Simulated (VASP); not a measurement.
# Mo2Se3S in VASP: single point with PBEsol

Aim: the single point of Mo2Se3S with PBEsol.

Program: VASP 6.6.1. These are calculated values, not measurements. Logs are shortened: lines on timing, memory, paths and dates and some standing lists are left out, and cuts for length are marked.

## (1) The cell of the first run

The cell holds a slab with vacuum, 12 atoms: a = 3.235 Å, b = 3.235 Å, c = 35.085 Å, α = 90.00°, β = 90.00°, γ = 120.00°.

## (2) Single point, PBEsol

INCAR reads:

```
SYSTEM = Mo2Se3S
  PREC = Accurate
  ENCUT = 500
  EDIFF = 1E-6
  ISMEAR = -1
  SIGMA = 0.03
  LREAL = .False.
  LASPH = .True.
  NELM = 120
  ALGO = Normal
  ISIF = 2
  LWAVE = .False.
  LCHARG = .False.
  GGA = PS
  NBANDS = 64
  GGA_COMPAT = .False.
```

KPOINTS reads:

```
Automatic mesh
0
Gamma
  9 9 1
  0 0 0
```

POSCAR reads:

```
Mo2Se3S
1.0
    3.2350768570      0.0000000000      0.0000000000
   -1.6175384285      2.8016587414      0.0000000000
    0.0000000000      0.0000000000     35.0854777069
Mo Se S
4 6 2
Direct
    0.3333333333      0.6666666667      0.0981826208
    0.3333333333      0.6666666667      0.4683334800
    0.6666666667      0.3333333333      0.2802564052
    0.6666666667      0.3333333333      0.6561376253
    0.3333333333      0.6666666667      0.3280593514
    0.3333333333      0.6666666667      0.7038700455
    0.6666666667      0.3333333333      0.4205376254
    0.6666666667      0.3333333333      0.5161311541
    0.3333333333      0.6666666667      0.2324770431
    0.3333333333      0.6666666667      0.6083296787
    0.6666666667      0.3333333333      0.0546663563
    0.6666666667      0.3333333333      0.1417686244
```

Potentials or basis: VASP PAW PBE potentials, release 64 (Mo_sv, Se, S).

Command:

```bash
cat potpaw_PBE.64/Mo_sv/POTCAR potpaw_PBE.64/Se/POTCAR potpaw_PBE.64/S/POTCAR > POTCAR
mpirun -np 1 vasp_std > vasp.out
```

OUTCAR:

```text
SYSTEM = Mo2Se3S
   PREC = Accurate
   ENCUT = 500
   EDIFF = 1E-6
   ISMEAR = -1
   LREAL = .False.
   LASPH = .True.
   NELM = 120
   ISIF = 2
   GGA = PS

 ion  position               nearest neighbor table
   1  0.333  0.667  0.098-  11 2.41  11 2.41  11 2.41  12 2.41  12 2.41  12 2.41
   2  0.333  0.667  0.468-   7 2.51   7 2.51   7 2.51   8 2.51   8 2.51   8 2.51
   3  0.667  0.333  0.280-   9 2.51   9 2.51   9 2.51   5 2.51   5 2.51   5 2.51
   4  0.667  0.333  0.656-   6 2.51   6 2.51   6 2.51  10 2.51  10 2.51  10 2.51
   5  0.333  0.667  0.328-   3 2.51   3 2.51   3 2.51
   6  0.333  0.667  0.704-   4 2.51   4 2.51   4 2.51
   7  0.667  0.333  0.421-   2 2.51   2 2.51   2 2.51
   8  0.667  0.333  0.516-   2 2.51   2 2.51   2 2.51
   9  0.333  0.667  0.232-   3 2.51   3 2.51   3 2.51
  10  0.333  0.667  0.608-   4 2.51   4 2.51   4 2.51
  11  0.667  0.333  0.055-   1 2.41   1 2.41   1 2.41
  12  0.667  0.333  0.142-   1 2.41   1 2.41   1 2.41

  LATTYP: Found a hexagonal cell.
 ALAT       =     3.2350768570
 C/A-ratio  =    10.8453304999

  Lattice vectors:

 A1 = (   3.2350768570,   0.0000000000,   0.0000000000)
 A2 = (  -1.6175384285,   2.8016587414,   0.0000000000)
 A3 = (   0.0000000000,   0.0000000000,  35.0854777069)

Analysis of symmetry for initial positions (statically):
=====================================================================
 Subroutine PRICEL returns:
 Original cell was already a primitive cell.

 Routine SETGRP: Setting up the symmetry group for a
 hexagonal supercell.

 Subroutine GETGRP returns: Found  6 space group operations
 (whereof  6 operations were pure point group operations)
 out of a pool of 24 trial point group operations.

The static configuration has the point symmetry C_3v.

Analysis of symmetry for dynamics (positions and initial velocities):
=====================================================================
 Subroutine PRICEL returns:
 Original cell was already a primitive cell.

 Routine SETGRP: Setting up the symmetry group for a
 hexagonal supercell.

 Subroutine GETGRP returns: Found  6 space group operations
 (whereof  6 operations were pure point group operations)
 out of a pool of 24 trial point group operations.

The dynamic configuration has the point symmetry C_3v.

 Subroutine INISYM returns: Found  6 space group operations
 (whereof  6 operations are pure point group operations),
 and found     1 'primitive' translations

----------------------------------------------------------------------------------------

                                     Primitive cell

  volume of cell :     318.0001

  direct lattice vectors                    reciprocal lattice vectors
     3.235076857  0.000000000  0.000000000     0.309111667  0.178465704  0.000000000
    -1.617538429  2.801658741  0.000000000     0.000000000  0.356931408  0.000000000
     0.000000000  0.000000000 35.085477707     0.000000000  0.000000000  0.028501821

  length of vectors
     3.235076857  3.235076857 35.085477707     0.356931408  0.356931408  0.028501821

  position of ions in fractional coordinates (direct lattice)
     0.333333333  0.666666667  0.098182621
     0.333333333  0.666666667  0.468333480
     0.666666667  0.333333333  0.280256405
     0.666666667  0.333333333  0.656137625
     0.333333333  0.666666667  0.328059351
     0.333333333  0.666666667  0.703870045
     0.666666667  0.333333333  0.420537625
     0.666666667  0.333333333  0.516131154
     0.333333333  0.666666667  0.232477043
     0.333333333  0.666666667  0.608329679
     0.666666667  0.333333333  0.054666356
     0.666666667  0.333333333  0.141768624

  ion indices of the primitive-cell ions
   primitive index   ion index
                 1           1
                 2           2
                 3           3
                 4           4
                 5           5
                 6           6
                 7           7
                 8           8
                 9           9
                10          10
                11          11
                12          12

----------------------------------------------------------------------------------------

 KPOINTS: Automatic mesh

Automatic generation of k-mesh.
 Grid dimensions read from file:
 generate k-points for:    9    9    1

 Generating k-lattice:

  Cartesian coordinates                     Fractional coordinates (reciprocal lattice)
     0.034345741  0.019829523  0.000000000     0.111111111  0.000000000  0.000000000
     0.000000000  0.039659045  0.000000000     0.000000000  0.111111111  0.000000000
     0.000000000  0.000000000  0.028501821     0.000000000  0.000000000  1.000000000

  Length of vectors
     0.039659045  0.039659045  0.028501821

  Shift w.r.t. Gamma in fractional coordinates (k-lattice)
     0.000000000  0.000000000  0.000000000

 Subroutine IBZKPT returns following result:
 ===========================================

 Found     12 irreducible k-points:

 Following reciprocal coordinates:
            Coordinates               Weight
  0.000000  0.000000  0.000000      1.000000
  0.111111 -0.000000  0.000000      6.000000
  0.222222 -0.000000  0.000000      6.000000
  0.333333 -0.000000  0.000000      6.000000
  0.444444 -0.000000  0.000000      6.000000
  0.111111  0.111111  0.000000      6.000000
  0.222222  0.111111  0.000000     12.000000
  0.333333  0.111111  0.000000     12.000000
  0.444444  0.111111  0.000000      6.000000
  0.222222  0.222222  0.000000      6.000000
  0.333333  0.222222  0.000000     12.000000
  0.333333  0.333333  0.000000      2.000000
   k-points           NKPTS =     12   k-points in BZ     NKDIM =     12   number of bands    NBANDS=     64
   number of dos      NEDOS =    301   number of ions     NIONS =     12
   total plane-waves  NPLWV = 147456
   dimension x,y,z NGX =    24 NGY =   24 NGZ =  256
   dimension x,y,z NGXF=    48 NGYF=   48 NGZF=  512
   ions per type =               4   6   2
   NGX,Y,Z   is equivalent  to a cutoff of  12.33, 12.33, 12.13 a.u.
   NGXF,Y,Z  is equivalent  to a cutoff of  24.67, 24.67, 24.26 a.u.
 SYSTEM =  Mo2Se3S
   PREC   = accura    normal or accurate (medium, high low for compatibility)
   ISTART =      0    job   : 0-new  1-cont  2-samecut
   ICHARG =      2    charge: 1-file 2-atom 10-const
   ISPIN  =      1    spin polarized calculation?
   LNONCOLLINEAR =      F non collinear calculations
   LSORBIT =      F    spin-orbit coupling
   LASPH  =      T    aspherical Exc in radial PAW
   ENCUT  =  500.0 eV  36.75 Ry    6.06 a.u.   5.90  5.90 63.97*2*pi/ulx,y,z
   NELM   =    120;   NELMIN=  2; NELMDL= -5     # of ELM steps
   EDIFF  = 0.1E-05   stopping-criterion for ELM
   LREAL  =      F    real-space projection
   EDIFFG = 0.1E-04   stopping-criterion for IOM
   NSW    =      0    number of steps for IOM
   IBRION =     -1    ionic relax: 0-MD 1-quasi-New 2-CG
   NFREE  =      0    steps in history (QN), initial steepest desc. (CG)
   ISIF   =      2    stress and relaxation
   ISYM   =      2    0-nonsym 1-usesym 2-fastsym
   POTIM  = 0.5000    time-step for ionic-motion
   TEBEG  =    0.0;   TEEND  =   0.0 temperature during run
   PSTRESS=    0.0 pullay stress
   NELECT =     104.0000    total number of electrons
   NUPDOWN=      -1.0000    fix difference up-down
   EMIN   =  10.00;   EMAX   =-10.00  energy-range for DOS
   EFERMI =   0.00;   METHOD = LEGACY
   ISMEAR =    -1;   SIGMA  =   0.03  broadening in eV -4-tet -1-fermi 0-gaus
   EFERMI_NEDOS =   21; number of points for ismear=-14 and -15
   IALGO  =     38    algorithm
   IMIX   =      4    mixing-type and parameters
     AMIX     =   0.40;   BMIX     =  1.00
     AMIX_MAG =   1.60;   BMIX_MAG =  1.00
  volume/ion in A,a.u.               =      26.50       178.83
  Fermi-wavevector in a.u.,A,eV,Ry     =   1.127916  2.131453 17.309266  1.272195
  Thomas-Fermi vector in A             =   2.264604
   LORBIT       =      0    0 simple, 1 ext, 2 COOP (PROOUT), +10 PAW based schemes
   GGA     = PS    functional components
   LHFCALC =     F    Hartree Fock is set to
   AEXX    =    0.0000 exact exchange contribution
   IVDW    =     0    specifies the selected vdW correction
   LEPSILON=     F    determine dielectric tensor
   LRPA    =     F    only Hartree local field effects (RPA)
 non-spin polarized calculation
  energy-cutoff  :      500.00
  volume of cell :      318.00
 maximum number of plane-waves:      8112
 NGX is ok and might be reduce to    24
   NGX = 11   NGY = 11   NGZ =127

 number of electron     104.0000001 magnetization

 Free energy of the ion-electron system (eV)
  ---------------------------------------------------
  ext. energy  EPLUGINS =         0.00000000
  ---------------------------------------------------
  free energy    TOTEN  =       -88.20636445 eV

  energy without entropy =      -88.20636374  energy(sigma->0) =      -88.20636410

 E-fermi :   3.6935     XC(G=0):  -8.2788

 val. band max:        3.3868246304   @ k =   0.0000   0.0000   0.0000
 cond. band min:       4.0175803257   @ k =   0.3333   0.3333   0.0000
 fundamental gap:      0.6307556953
 Fermi energy:         3.6934619965

 k-point     1 :       0.0000    0.0000    0.0000
  band No.  band energies     occupation
      1     -58.1868      2.00000
      2     -57.4309      2.00000
      3     -57.4263      2.00000
      4     -57.4176      2.00000
      5     -32.3346      2.00000
      6     -32.1841      2.00000
[... 56 lines left out ...]
     63       6.4968      0.00000
     64       6.4982      0.00000

 k-point     2 :       0.1111   -0.0000    0.0000
  band No.  band energies     occupation
      1     -58.1832      2.00000
      2     -57.4273      2.00000
      3     -57.4227      2.00000
      4     -57.4139      2.00000
      5     -32.3271      2.00000
      6     -32.2229      2.00000
[... 726 lines left out ...]
     63       6.4390      0.00000
     64       6.4883      0.00000

------------------------ aborting loop because EDIFF is reached ----------------------------------------

  FORCE on cell =-STRESS in cart. coord.  units (eV):
  Direction    XX          YY          ZZ          XY          YZ          ZX
  --------------------------------------------------------------------------------------
  -------------------------------------------------------------------------------------
  Total        0.3519302      0.3519302      0.4654060     -0.0000000      0.0000000     -0.0000000
  in kB        1.7731271      1.7731271      2.3448513     -0.0000000      0.0000000     -0.0000000
  external PRESSURE =       1.9637018 kB  Pullay stress =       0.0000000 kB

 VOLUME and BASIS-vectors are now :
 -----------------------------------------------------------------------------
  energy-cutoff  :      500.00
  volume of cell :      318.00
      direct lattice vectors                 reciprocal lattice vectors
     3.235076857  0.000000000  0.000000000     0.309111667  0.178465704  0.000000000
    -1.617538429  2.801658741  0.000000000     0.000000000  0.356931408  0.000000000
     0.000000000  0.000000000 35.085477707     0.000000000  0.000000000  0.028501821

 POSITION                                       TOTAL-FORCE (eV/Angst)
 -----------------------------------------------------------------------------------
     -0.00000      1.86777      3.44478         0.000000      0.000000     -0.000636
     -0.00000      1.86777     16.43170         0.000000     -0.000000     -0.000902
      1.61754      0.93389      9.83293        -0.000000      0.000000      0.000951
      1.61754      0.93389     23.02090        -0.000000     -0.000000      0.000378
     -0.00000      1.86777     11.51012        -0.000000      0.000000      0.047965
     -0.00000      1.86777     24.69562        -0.000000      0.000000      0.048977
      1.61754      0.93389     14.75476        -0.000000      0.000000     -0.049228
      1.61754      0.93389     18.10871        -0.000000      0.000000      0.048193
     -0.00000      1.86777      8.15657        -0.000000      0.000000     -0.046997
     -0.00000      1.86777     21.34354        -0.000000      0.000000     -0.047677
      1.61754      0.93389      1.91800        -0.000000     -0.000000     -0.000824
      1.61754      0.93389      4.97402        -0.000000      0.000000     -0.000199
 -----------------------------------------------------------------------------------
    total drift:                               -0.000000      0.000000     -0.000032

  FREE ENERGIE OF THE ION-ELECTRON SYSTEM (eV)
  ---------------------------------------------------
  free  energy   TOTEN  =       -88.2063644477 eV

  energy  without entropy=      -88.2063637432  energy(sigma->0) =      -88.20636410
```

Run time: 8.8 min. Hardware: 1 thread of Oxide Virtual Turin-like, shared host; peak memory 0.43 GiB.

What came out:

```
Free energy            : -88.2064 eV
Largest force          : 0.049 eV/Å
Band gap on the k mesh : 0.63 eV (least direct gap 0.72 eV)
```

Forces in eV/Å, atoms in the order of the input:
```
Mo   0.000  0.000 -0.001
Mo   0.000  0.000 -0.001
Mo   0.000  0.000  0.001
Mo   0.000  0.000  0.000
Se   0.000  0.000  0.048
Se   0.000  0.000  0.049
Se   0.000  0.000 -0.049
Se   0.000  0.000  0.048
Se   0.000  0.000 -0.047
Se   0.000  0.000 -0.048
S    0.000  0.000 -0.001
S    0.000  0.000  0.000
```

Caveat: there is no dipole correction, which matters where the two faces differ; the PAW data sets were made with another functional, which shifts forces and pressure a little.
